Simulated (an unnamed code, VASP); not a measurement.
# HfO2: VASP beside the unnamed code

One calculation is typed for both programs; each brings its own data sets and cutoff. How far apart do they land?

Method: plane waves, with VASP 6.6.1 beside it; band structure at PBE, in the unnamed code.

### Step 1. Set-up

Symmetry: P2_1/c, No. 14, monoclinic system. Conventional cell: a = 5.118 Å, b = 5.186 Å, c = 5.284 Å, α = 90.00°, β = 99.35°, γ = 90.00°. Hf has 7 O at 2.03 to 2.25 Å nearest. O has 4 Hf at 2.14 to 2.25 Å nearest. Nearest to O lie 3 Hf at 2.03 to 2.12 Å. Farther neighbours and most contacts between anions are not listed.

### Step 2. The unnamed code: band structure, PBE

The unnamed code runs on its default PAW (the set named soft_2) files.

The same path points are solved in both programs, so levels can be compared one by one.

Input file input.yaml:

```yaml
crystal:
  lattice:
    - [5.118, 0.0, 0.0]
    - [0.0, 5.1857, 0.0]
    - [-0.8586630598, 0.0, 5.2138671406]
  atoms:
    - { symbol: Hf, position: [0.2755, 0.0397, 0.208] }
    - { symbol: Hf, position: [0.7245, 0.5397, 0.292] }
    - { symbol: Hf, position: [0.7245, 0.9603, 0.792] }
    - { symbol: Hf, position: [0.2755, 0.4603, 0.708] }
    - { symbol: O, position: [0.4487, 0.7581, 0.4801] }
    - { symbol: O, position: [0.5513, 0.2581, 0.0199] }
    - { symbol: O, position: [0.5513, 0.2419, 0.5199] }
    - { symbol: O, position: [0.4487, 0.7419, 0.9801] }
    - { symbol: O, position: [0.0742, 0.3316, 0.3467] }
    - { symbol: O, position: [0.9258, 0.8316, 0.1533] }
    - { symbol: O, position: [0.9258, 0.6684, 0.6533] }
    - { symbol: O, position: [0.0742, 0.1684, 0.8467] }
hamiltonian:
  xc: pbe
  pseudopotentials: { kind: paw }
kpoints:
  mp_grid: { grid: [4, 4, 4] }
  band_path:
    path:
      - [0.0, 0.0, 0.0]
      - [0.0, 0.0, 0.21429]
      - [0.0, 0.0, 0.42857]
      - [-0.06182, 0.0, 0.51037]
      - [-0.24727, 0.0, 0.54149]
      - [-0.43273, 0.0, 0.5726]
      - [-0.45195, 0.0, 0.55186]
      - [-0.48078, 0.0, 0.52074]
      - [-0.5, 0.0, 0.5]
      - [-0.5, 0.21429, 0.5]
      - [-0.5, 0.42857, 0.5]
      - [-0.50961, 0.5, 0.48963]
      - [-0.53844, 0.5, 0.45851]
      - [-0.56727, 0.5, 0.4274]
      - [-0.54805, 0.5, 0.30529]
      - [-0.51922, 0.5, 0.12211]
      - [-0.5, 0.5, 0.0]
      - [-0.5, 0.28571, 0.0]
      - [-0.5, 0.07143, 0.0]
      - [-0.5, 0.0, 0.0]
      - [-0.50961, 0.0, 0.06106]
      - [-0.53844, 0.0, 0.24423]
      - [-0.56727, 0.0, 0.4274]
      - [-0.30909, 0.5, 0.55186]
      - [-0.12364, 0.5, 0.52074]
      - [0.0, 0.5, 0.5]
      - [0.0, 0.5, 0.28571]
      - [0.0, 0.5, 0.07143]
      - [0.0, 0.07143, 0.5]
      - [0.0, 0.28571, 0.5]
      - [0.0, 0.5, 0.5]
    npoints: 1
scf:
  occupations: { method: gaussian, width: 0.01 }
  n_extra_bands: 12
output:
  forces: true
  stress: true
  eigenvalues: true
  write_density: true
  write_potential: true
  elf: true
  volumetric_format: npy
```

The run is started by

```console
$ dft run input.yaml --threads 4 --pin off --max-ram 9216MiB --backend cpu --events-out ev --progress --plain --runs-dir out
```

Numbers of over 12 decimals in the logs are rounded to 6 here.

The program printed:

```text
scf.n_extra_bands = 12 over 76 filled bands (N_el = 152.0): the run solves 88 bands
Engine: dft, aarch64-unknown-linux-gnu
Pseudopotentials: kind: paw
Pseudopotential: Hf, paw, valence charge 26, recommended cutoff 420 eV (normal), Hf.paw
Pseudopotential: O, paw, valence charge 6, recommended cutoff 420 eV (normal), O.paw
Functional definition: PBE
  parameter kappa = 0.804
  parameter beta = 0.066725
  exchange = pbe_x(kappa = kappa, mu = beta*pi^2/3)
  correlation = pbe_c(beta = beta)
Crystal: 12 atoms, lattice volume = 138.378 Å³
Basis set: ecut = 420 eV, 2699 PW (Γ), exchange–correlation on 72×72×72 points (8 copies of the dense FFT grid, shifted against one another)
Bands: 88, of which v1, the nominal top of the filled ones, is band 76 counted from 1 (75 counted from 0)
Symmetry: 4 space group operations
Space group: P21/c (ITA 14), of the structure as read, at distance tolerance 5.2e-5 Å
k-points: 30 of 64
Non-local potential: Hf, projectors of the file, l = 0: 3, l = 1: 2, l = 2: 2, l = 3: 3
Non-local potential: O, projectors of the file, l = 0: 2, l = 1: 2, l = 2: 1
PAW form: soft (Blöchl's): semilocal exchange-correlation on the pseudo side does not see the compensation charge
PAW one-centre angular grid: Hf, 590 points (default); XC on 64 Gauss nodes
PAW one-centre angular grid: O, 110 points (default); XC on 64 Gauss nodes
Initial density: superposition of atomic densities (neutral atoms: chi_scale 0, normalization atom), corrected by the library's trained network
Initial wavefunctions: pseudopotential atomic-orbital guess
Functional: x = pbe(κ = 0.804, μ = 0.219515), c = pbe(β = 0.066725)
SCF iter   1: F=—  HF=-67446.629351 eV  |F-HF|=—  |Δ(HF+E_count)|=         —  Δρ=2.97e-3  dr2=5.14e-3  ethr=1.77e-3  ⟨swp⟩=5.5  Hψ=8174  notcnv=0  defer=35
preconditioner: auto → Resta (q_TF=auto, 2.771 Å⁻¹)  ε∞=5.6  [insulator: Δε(μ)=4.167 eV  Ē_g=17.620 eV  σ=0.010 eV  W_gap=1.00  n_scr=52 (ndim 8)  ℏωp=37.9 eV  f_vac=0.076  D(μ)=0.00/eV (n_scr^D=0)  ε∞_Penn≈5.6]
SCF iter   2: F=—  HF=-67446.630509 eV  |F-HF|=—  |Δ(HF+E_count)|=   1.16e-3  Δρ=1.51e-3  dr2=1.09e-3  ethr=3.38e-6  ⟨swp⟩=2.0  Hψ=5297  notcnv=0  defer=183
SCF iter   3: F=—  HF=-67446.631260 eV  |F-HF|=—  |Δ(HF+E_count)|=   7.50e-4  Δρ=5.47e-4  dr2=2.53e-4  ethr=7.14e-7  ⟨swp⟩=2.0  Hψ=4315  notcnv=0  defer=183
SCF iter   4: F=—  HF=-67446.631390 eV  |F-HF|=—  |Δ(HF+E_count)|=   1.30e-4  Δρ=1.09e-4  dr2=1.53e-5  ethr=1.67e-7  ⟨swp⟩=2.0  Hψ=4279  notcnv=0  defer=183
SCF iter   5: F=—  HF=-67446.631373 eV  |F-HF|=—  |Δ(HF+E_count)|=   1.69e-5  Δρ=5.27e-5  dr2=3.86e-6  ethr=1.01e-8  ⟨swp⟩=2.0  Hψ=4330  notcnv=0  defer=183
SCF iter   6: F=—  HF=-67446.631373 eV  |F-HF|=—  |Δ(HF+E_count)|=   5.56e-7  Δρ=2.38e-5  dr2=6.74e-7  ethr=2.54e-9  ⟨swp⟩=2.0  Hψ=4257  notcnv=0  defer=183
SCF iter   7: F=-67446.631374 eV  HF=-67446.631373 eV  |F-HF|=6.41e-8  |Δ(HF+E_count)|=   1.32e-7  Δρ=6.38e-6  dr2=6.19e-8  ethr=6.58e-11  ⟨swp⟩=12.3  Hψ=20177  notcnv=0
SCF 1 converged in 7 iterations: F = -67446.631374 eV  dr2 = 6.19e-8
  greatest PAW one-centre occupation: 0.999 electrons in one spin orbital (limit 2), on the Hf atom at site 3 (counted from 0), in its partial waves of l = 0
NSCF: frozen V_eff on 31 k-points
SCF converged after 7 iterations
Free energy (F): -67446.631374 eV
Harris-Foulkes:  -67446.631373 eV  (|F-HF|=6.41e-8)
Internal energy: -67446.631374 eV  (E = F + TS)
E sigma→0 (E₀):  -67446.631374 eV
Fermi energy:    16.198174 eV
--- Per-component energies (eV) ---
  E_band       = 13.394391
  E_kinetic    = 3092.446437
  E_local      = -24595.719230  (includes V_loc(G=0)·N_el)
  E_nonlocal   = -4587.047139
  E_hartree    = 11256.346408
  E_xc         = -1792.282339
  E_vxc        = -1820.680470  (∫ρ·V_xc dr)
  E_paw        = -28975.033537  (= ΣΔE_a)
  E_vpaw       = 5411.701536  (= ΣTr[D̂ρ^β])
  E_aug_tail   = 0.019878  (compensation charges beyond the density's cutoff)
  E_ewald      = -21845.361851
  E_smearing   = -0.000000  (= −TS)
  E_closure    = -0.000000  (closes the sum)
  Σ components = -67446.631374   (vs F -67446.631374, Δ=0.00e0)
--- Forces (eV/Å), atoms counted from 1 ---
  atom   1  Hf     0.20600726    -0.00579376     0.09202627
  atom   2  Hf    -0.20600726    -0.00579376    -0.09202627
  atom   3  Hf    -0.20600726     0.00579376    -0.09202627
  atom   4  Hf     0.20600726     0.00579376     0.09202627
  atom   5  O     -0.15326742    -0.03071727    -0.07361368
  atom   6  O      0.15326742    -0.03071727     0.07361368
  atom   7  O      0.15326742     0.03071727     0.07361368
  atom   8  O     -0.15326742     0.03071727    -0.07361368
  atom   9  O     -0.41509407     0.18316916    -0.16175840
  atom  10  O      0.41509407     0.18316916     0.16175840
  atom  11  O      0.41509407    -0.18316916     0.16175840
  atom  12  O     -0.41509407    -0.18316916    -0.16175840
  max |Σ_I F_I| component: 5.55e-17 eV/Å
--- Stress (GPa, compression-positive) ---
        5.843387       0.000000       0.468719
        0.000000       5.225364       0.000000
        0.468718       0.000000       6.528170
  P = ⅓ Tr σ = 5.8656 GPa (58.656 kbar)
--- Band table (eV; the first three rows and the last of 30) ---
  k-point 0: bands = [... 72 lower, 13.6273, 13.6436, 13.9810, 14.1213, 18.7055, 19.2716, 19.4465, 19.6676, ... 8 higher]
  k-point 1: bands = [... 72 lower, 13.3521, 13.5689, 13.8026, 13.9106, 18.7944, 19.1417, 19.2697, 19.7014, ... 8 higher]
  k-point 2: bands = [... 72 lower, 13.3361, 13.3361, 13.6546, 13.6546, 18.9531, 18.9531, 19.3950, 19.3950, ... 8 higher]
  k-point 29: bands = [... 72 lower, 13.1185, 13.1185, 13.4101, 13.4101, 18.7628, 18.7628, 19.4657, 19.4657, ... 8 higher]
```

Run time: 12 s. Hardware: 4 threads of Arm Neoverse V1, shared host; peak memory 0.73 GiB.

(Continued in part 2 of 2.)

[Lines on the potential files, build, host, timing and source positions are cut from VASP's logs without a mark.]

[Logs are printed without paths, hosts, clocks, repeated set-up lines and the standing remarks that a program may print on its own settings, such as how far it seeks lower states.]

[Hosts, paths, dates, database ids (printed as entryN), source tags and the programs' standing remarks are cut or masked in the printed files.]
